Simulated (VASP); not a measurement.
# MgZn3S4 (P-43m) in VASP: single point with PBEsol

Aim: the single point of MgZn3S4 with PBEsol.

Everything below comes from runs of VASP 6.6.1. Logs are shortened: lines on timing, memory, paths and dates and some standing lists are left out, and cuts for length are marked.

**1. The cell of the first run**

It takes space group P-43m (No. 215, cubic). Conventional cell: a = 5.455 Å, b = 5.455 Å, c = 5.455 Å, α = 90.00°, β = 90.00°, γ = 90.00°. Mg (site symmetry -43m) has 4 S at 2.42 Å within 3.2 Å. Within 3.1 Å of Zn (site symmetry -42m) lie 4 S at 2.34 Å. S (site symmetry 3m) has 3 Zn at 2.34 Å and 1 Mg at 2.42 Å within 3.1 Å.

**2. Single point, PBEsol**

INCAR reads:

```
PREC = Accurate
ENCUT = 600
EDIFF = 1E-6
ISMEAR = 0
SIGMA = 0.1
LREAL = False
LASPH = True
NELM = 120
ALGO = Normal
ISIF = 2
LWAVE = False
LCHARG = False
GGA = PS
NBANDS = 41
GGA_COMPAT = False
```

KPOINTS reads:

```
Automatic mesh
0
Gamma
  4 4 4
```

POSCAR reads:

```
MgZn3S4
1.0
    5.4547994700      0.0000000000      0.0000000000
    0.0000000000      5.4547994700      0.0000000000
    0.0000000000      0.0000000000      5.4547994700
Mg Zn S
1 3 4
Direct
    0.5000000000      0.5000000000      0.5000000000
    0.0000000000      0.0000000000      0.5000000000
    0.0000000000      0.5000000000      0.0000000000
    0.5000000000      0.0000000000      0.0000000000
    0.7563347400      0.7563347400      0.2436652600
    0.7563347400      0.2436652600      0.7563347400
    0.2436652600      0.7563347400      0.7563347400
    0.2436652600      0.2436652600      0.2436652600
```

Potentials or basis: VASP PAW PBE potentials, release 64 (Mg, Zn, S).

Run with:

```sh
$ cat potpaw_PBE.64/Mg/POTCAR potpaw_PBE.64/Zn/POTCAR potpaw_PBE.64/S/POTCAR > POTCAR
$ mpirun -np 1 vasp_std > vasp.out
```

OUTCAR:

```text
PREC = Accurate
   ENCUT = 600
   EDIFF = 1E-6
   ISMEAR = 0
   LREAL = False
   LASPH = True
   NELM = 120
   ISIF = 2
   GGA = PS

 ion  position               nearest neighbor table
   1  0.500  0.500  0.500-   5 2.42   6 2.42   7 2.42   8 2.42
   2  0.000  0.000  0.500-   5 2.34   6 2.34   7 2.34   8 2.34
   3  0.000  0.500  0.000-   5 2.34   6 2.34   7 2.34   8 2.34
   4  0.500  0.000  0.000-   5 2.34   6 2.34   7 2.34   8 2.34
   5  0.756  0.756  0.244-   2 2.34   3 2.34   4 2.34   1 2.42
   6  0.756  0.244  0.756-   2 2.34   3 2.34   4 2.34   1 2.42
   7  0.244  0.756  0.756-   2 2.34   3 2.34   4 2.34   1 2.42
   8  0.244  0.244  0.244-   2 2.34   3 2.34   4 2.34   1 2.42

  LATTYP: Found a simple cubic cell.
 ALAT       =     5.4547994700

  Lattice vectors:

 A1 = (   5.4547994700,   0.0000000000,   0.0000000000)
 A2 = (   0.0000000000,   5.4547994700,   0.0000000000)
 A3 = (   0.0000000000,   0.0000000000,   5.4547994700)

Analysis of symmetry for initial positions (statically):
=====================================================================
 Subroutine PRICEL returns:
 Original cell was already a primitive cell.

 Routine SETGRP: Setting up the symmetry group for a
 simple cubic supercell.

 Subroutine GETGRP returns: Found 24 space group operations
 (whereof 24 operations were pure point group operations)
 out of a pool of 48 trial point group operations.

The static configuration has the point symmetry T_d .

Analysis of symmetry for dynamics (positions and initial velocities):
=====================================================================
 Subroutine PRICEL returns:
 Original cell was already a primitive cell.

 Routine SETGRP: Setting up the symmetry group for a
 simple cubic supercell.

 Subroutine GETGRP returns: Found 24 space group operations
 (whereof 24 operations were pure point group operations)
 out of a pool of 48 trial point group operations.

The dynamic configuration has the point symmetry T_d .

 Subroutine INISYM returns: Found 24 space group operations
 (whereof 24 operations are pure point group operations),
 and found     1 'primitive' translations

----------------------------------------------------------------------------------------

                                     Primitive cell

  volume of cell :     162.3067

  direct lattice vectors                    reciprocal lattice vectors
     5.454799470  0.000000000  0.000000000     0.183324796  0.000000000  0.000000000
     0.000000000  5.454799470  0.000000000     0.000000000  0.183324796  0.000000000
     0.000000000  0.000000000  5.454799470     0.000000000  0.000000000  0.183324796

  length of vectors
     5.454799470  5.454799470  5.454799470     0.183324796  0.183324796  0.183324796

  position of ions in fractional coordinates (direct lattice)
     0.500000000  0.500000000  0.500000000
     0.000000000  0.000000000  0.500000000
     0.000000000  0.500000000  0.000000000
     0.500000000  0.000000000  0.000000000
     0.756334740  0.756334740  0.243665260
     0.756334740  0.243665260  0.756334740
     0.243665260  0.756334740  0.756334740
     0.243665260  0.243665260  0.243665260

  ion indices of the primitive-cell ions
   primitive index   ion index
                 1           1
                 2           2
                 3           3
                 4           4
                 5           5
                 6           6
                 7           7
                 8           8

----------------------------------------------------------------------------------------

 KPOINTS: Automatic mesh

Automatic generation of k-mesh.
 Grid dimensions read from file:
 generate k-points for:    4    4    4

 Generating k-lattice:

  Cartesian coordinates                     Fractional coordinates (reciprocal lattice)
     0.045831199  0.000000000  0.000000000     0.250000000  0.000000000  0.000000000
     0.000000000  0.045831199  0.000000000     0.000000000  0.250000000  0.000000000
     0.000000000  0.000000000  0.045831199     0.000000000  0.000000000  0.250000000

  Length of vectors
     0.045831199  0.045831199  0.045831199

  Shift w.r.t. Gamma in fractional coordinates (k-lattice)
     0.000000000  0.000000000  0.000000000

 Subroutine IBZKPT returns following result:
 ===========================================

 Found     10 irreducible k-points:

 Following reciprocal coordinates:
            Coordinates               Weight
  0.000000  0.000000  0.000000      1.000000
  0.250000  0.000000  0.000000      6.000000
  0.500000  0.000000  0.000000      3.000000
  0.250000  0.250000  0.000000     12.000000
  0.500000  0.250000  0.000000     12.000000
  0.500000  0.500000  0.000000      3.000000
  0.250000  0.250000  0.250000      8.000000
  0.500000  0.250000  0.250000     12.000000
  0.500000  0.500000  0.250000      6.000000
  0.500000  0.500000  0.500000      1.000000
   k-points           NKPTS =     10   k-points in BZ     NKDIM =     10   number of bands    NBANDS=     41
   number of dos      NEDOS =    301   number of ions     NIONS =      8
   total plane-waves  NPLWV = 110592
   dimension x,y,z NGX =    48 NGY =   48 NGZ =   48
   dimension x,y,z NGXF=    96 NGYF=   96 NGZF=   96
   ions per type =               1   3   4
   NGX,Y,Z   is equivalent  to a cutoff of  14.63, 14.63, 14.63 a.u.
   NGXF,Y,Z  is equivalent  to a cutoff of  29.26, 29.26, 29.26 a.u.
 SYSTEM =  unknown system
   PREC   = accura    normal or accurate (medium, high low for compatibility)
   ISTART =      0    job   : 0-new  1-cont  2-samecut
   ICHARG =      2    charge: 1-file 2-atom 10-const
   ISPIN  =      1    spin polarized calculation?
   LNONCOLLINEAR =      F non collinear calculations
   LSORBIT =      F    spin-orbit coupling
   LASPH  =      T    aspherical Exc in radial PAW
   ENCUT  =  600.0 eV  44.10 Ry    6.64 a.u.  10.89 10.89 10.89*2*pi/ulx,y,z
   NELM   =    120;   NELMIN=  2; NELMDL= -5     # of ELM steps
   EDIFF  = 0.1E-05   stopping-criterion for ELM
   LREAL  =      F    real-space projection
   EDIFFG = 0.1E-04   stopping-criterion for IOM
   NSW    =      0    number of steps for IOM
   IBRION =     -1    ionic relax: 0-MD 1-quasi-New 2-CG
   NFREE  =      0    steps in history (QN), initial steepest desc. (CG)
   ISIF   =      2    stress and relaxation
   ISYM   =      2    0-nonsym 1-usesym 2-fastsym
   POTIM  = 0.5000    time-step for ionic-motion
   TEBEG  =    0.0;   TEEND  =   0.0 temperature during run
   PSTRESS=    0.0 pullay stress
   NELECT =      62.0000    total number of electrons
   NUPDOWN=      -1.0000    fix difference up-down
   EMIN   =  10.00;   EMAX   =-10.00  energy-range for DOS
   EFERMI =   0.00;   METHOD = LEGACY
   ISMEAR =     0;   SIGMA  =   0.10  broadening in eV -4-tet -1-fermi 0-gaus
   EFERMI_NEDOS =   21; number of points for ismear=-14 and -15
   IALGO  =     38    algorithm
   IMIX   =      4    mixing-type and parameters
     AMIX     =   0.40;   BMIX     =  1.00
     AMIX_MAG =   1.60;   BMIX_MAG =  1.00
  volume/ion in A,a.u.               =      20.29       136.91
  Fermi-wavevector in a.u.,A,eV,Ry     =   1.187845  2.244702 19.197505  1.410977
  Thomas-Fermi vector in A             =   2.323988
   LORBIT       =      0    0 simple, 1 ext, 2 COOP (PROOUT), +10 PAW based schemes
   GGA     = PS    functional components
   LHFCALC =     F    Hartree Fock is set to
   AEXX    =    0.0000 exact exchange contribution
   IVDW    =     0    specifies the selected vdW correction
   LEPSILON=     F    determine dielectric tensor
   LRPA    =     F    only Hartree local field effects (RPA)
 non-spin polarized calculation
 Gauss-broadening in eV      SIGMA  =   0.10
  energy-cutoff  :      600.00
  volume of cell :      162.31
 maximum number of plane-waves:      5452
 NGX is ok and might be reduce to    48
   NGX = 21   NGY = 21   NGZ = 21

 number of electron      61.9999946 magnetization

 Free energy of the ion-electron system (eV)
  ---------------------------------------------------
  ext. energy  EPLUGINS =         0.00000000
  ---------------------------------------------------
  free energy    TOTEN  =       -31.58833627 eV

  energy without entropy =      -31.58833627  energy(sigma->0) =      -31.58833627

 E-fermi :   2.2627     XC(G=0):  -9.5386

 val. band max:        1.8226862346   @ k =   0.0000   0.0000   0.0000
 cond. band min:       4.0714005013   @ k =   0.0000   0.0000   0.0000
 fundamental gap:      2.2487142667
 Fermi energy:         2.2626718296

 k-point     1 :       0.0000    0.0000    0.0000
  band No.  band energies     occupation
      1     -10.9005      2.00000
      2      -9.6998      2.00000
      3      -9.6998      2.00000
      4      -9.6998      2.00000
      5      -4.2488      2.00000
      6      -4.2452      2.00000
[... 33 lines left out ...]
     40       8.5579      0.00000
     41       8.5579      0.00000

 k-point     2 :       0.2500    0.0000    0.0000
  band No.  band energies     occupation
      1     -10.7521      2.00000
      2      -9.9029      2.00000
      3      -9.6963      2.00000
      4      -9.6963      2.00000
      5      -4.2723      2.00000
      6      -4.2357      2.00000
[... 33 lines left out ...]
     40       9.1145      0.00000
     41       9.1145      0.00000

 k-point     3 :       0.5000    0.0000    0.0000
  band No.  band energies     occupation
      1     -10.4242      2.00000
      2     -10.2841      2.00000
      3      -9.6928      2.00000
      4      -9.6928      2.00000
      5      -4.2967      2.00000
      6      -4.2660      2.00000
[... 259 lines left out ...]
      2     -10.0294      2.00000
      3     -10.0294      2.00000
      4      -9.9403      2.00000
      5      -4.2292      2.00000
      6      -4.2292      2.00000
[... 33 lines left out ...]
     40       8.9814      0.00000
     41       9.1081      0.00000

 k-point    10 :       0.5000    0.5000    0.5000
  band No.  band energies     occupation
      1     -10.0154      2.00000
      2     -10.0154      2.00000
      3     -10.0154      2.00000
      4      -9.9576      2.00000
      5      -4.2364      2.00000
      6      -4.2364      2.00000
[... 33 lines left out ...]
     40       8.7101      0.00000
     41       9.1444      0.00000

------------------------ aborting loop because EDIFF is reached ----------------------------------------

  FORCE on cell =-STRESS in cart. coord.  units (eV):
  Direction    XX          YY          ZZ          XY          YZ          ZX
  --------------------------------------------------------------------------------------
  -------------------------------------------------------------------------------------
  Total       -0.8772565     -0.8772565     -0.8772565      0.0000000      0.0000000     -0.0000000
  in kB       -8.6596593     -8.6596593     -8.6596593      0.0000000      0.0000000     -0.0000000
  external PRESSURE =      -8.6596593 kB  Pullay stress =       0.0000000 kB

 VOLUME and BASIS-vectors are now :
 -----------------------------------------------------------------------------
  energy-cutoff  :      600.00
  volume of cell :      162.31
      direct lattice vectors                 reciprocal lattice vectors
     5.454799470  0.000000000  0.000000000     0.183324796  0.000000000  0.000000000
     0.000000000  5.454799470  0.000000000     0.000000000  0.183324796  0.000000000
     0.000000000  0.000000000  5.454799470     0.000000000  0.000000000  0.183324796

 POSITION                                       TOTAL-FORCE (eV/Angst)
 -----------------------------------------------------------------------------------
      2.72740      2.72740      2.72740         0.000000      0.000000      0.000000
      0.00000      0.00000      2.72740         0.000000      0.000000      0.000000
      0.00000      2.72740      0.00000         0.000000      0.000000      0.000000
      2.72740      0.00000      0.00000         0.000000      0.000000      0.000000
      4.12565      4.12565      1.32915         0.042180      0.042180     -0.042180
      4.12565      1.32915      4.12565         0.042180     -0.042180      0.042180
      1.32915      4.12565      4.12565        -0.042180      0.042180      0.042180
      1.32915      1.32915      1.32915        -0.042180     -0.042180     -0.042180
 -----------------------------------------------------------------------------------
    total drift:                                0.000000      0.000000     -0.000000

  FREE ENERGIE OF THE ION-ELECTRON SYSTEM (eV)
  ---------------------------------------------------
  free  energy   TOTEN  =       -31.5883362741 eV

  energy  without entropy=      -31.5883362741  energy(sigma->0) =      -31.58833627
```

It took 1.7 min on 1 thread of Intel Xeon 8481C, shared host; peak memory 0.35 GiB.

Results:

| Item | Value |
| --- | --- |
| Free energy | -31.5883 eV |
| Pressure | -0.9 GPa |
| Largest force | 0.073 eV/Å |
| Band gap on the k mesh | 2.25 eV |

Forces in eV/Å, atoms in the order of the input:
```
Mg   0.000  0.000  0.000
Zn   0.000  0.000  0.000
Zn   0.000  0.000  0.000
Zn   0.000  0.000  0.000
S    0.042  0.042 -0.042
S    0.042 -0.042  0.042
S   -0.042  0.042  0.042
S   -0.042 -0.042 -0.042
```

Caveat: the PAW data sets were made with another functional, which shifts forces and pressure a little.
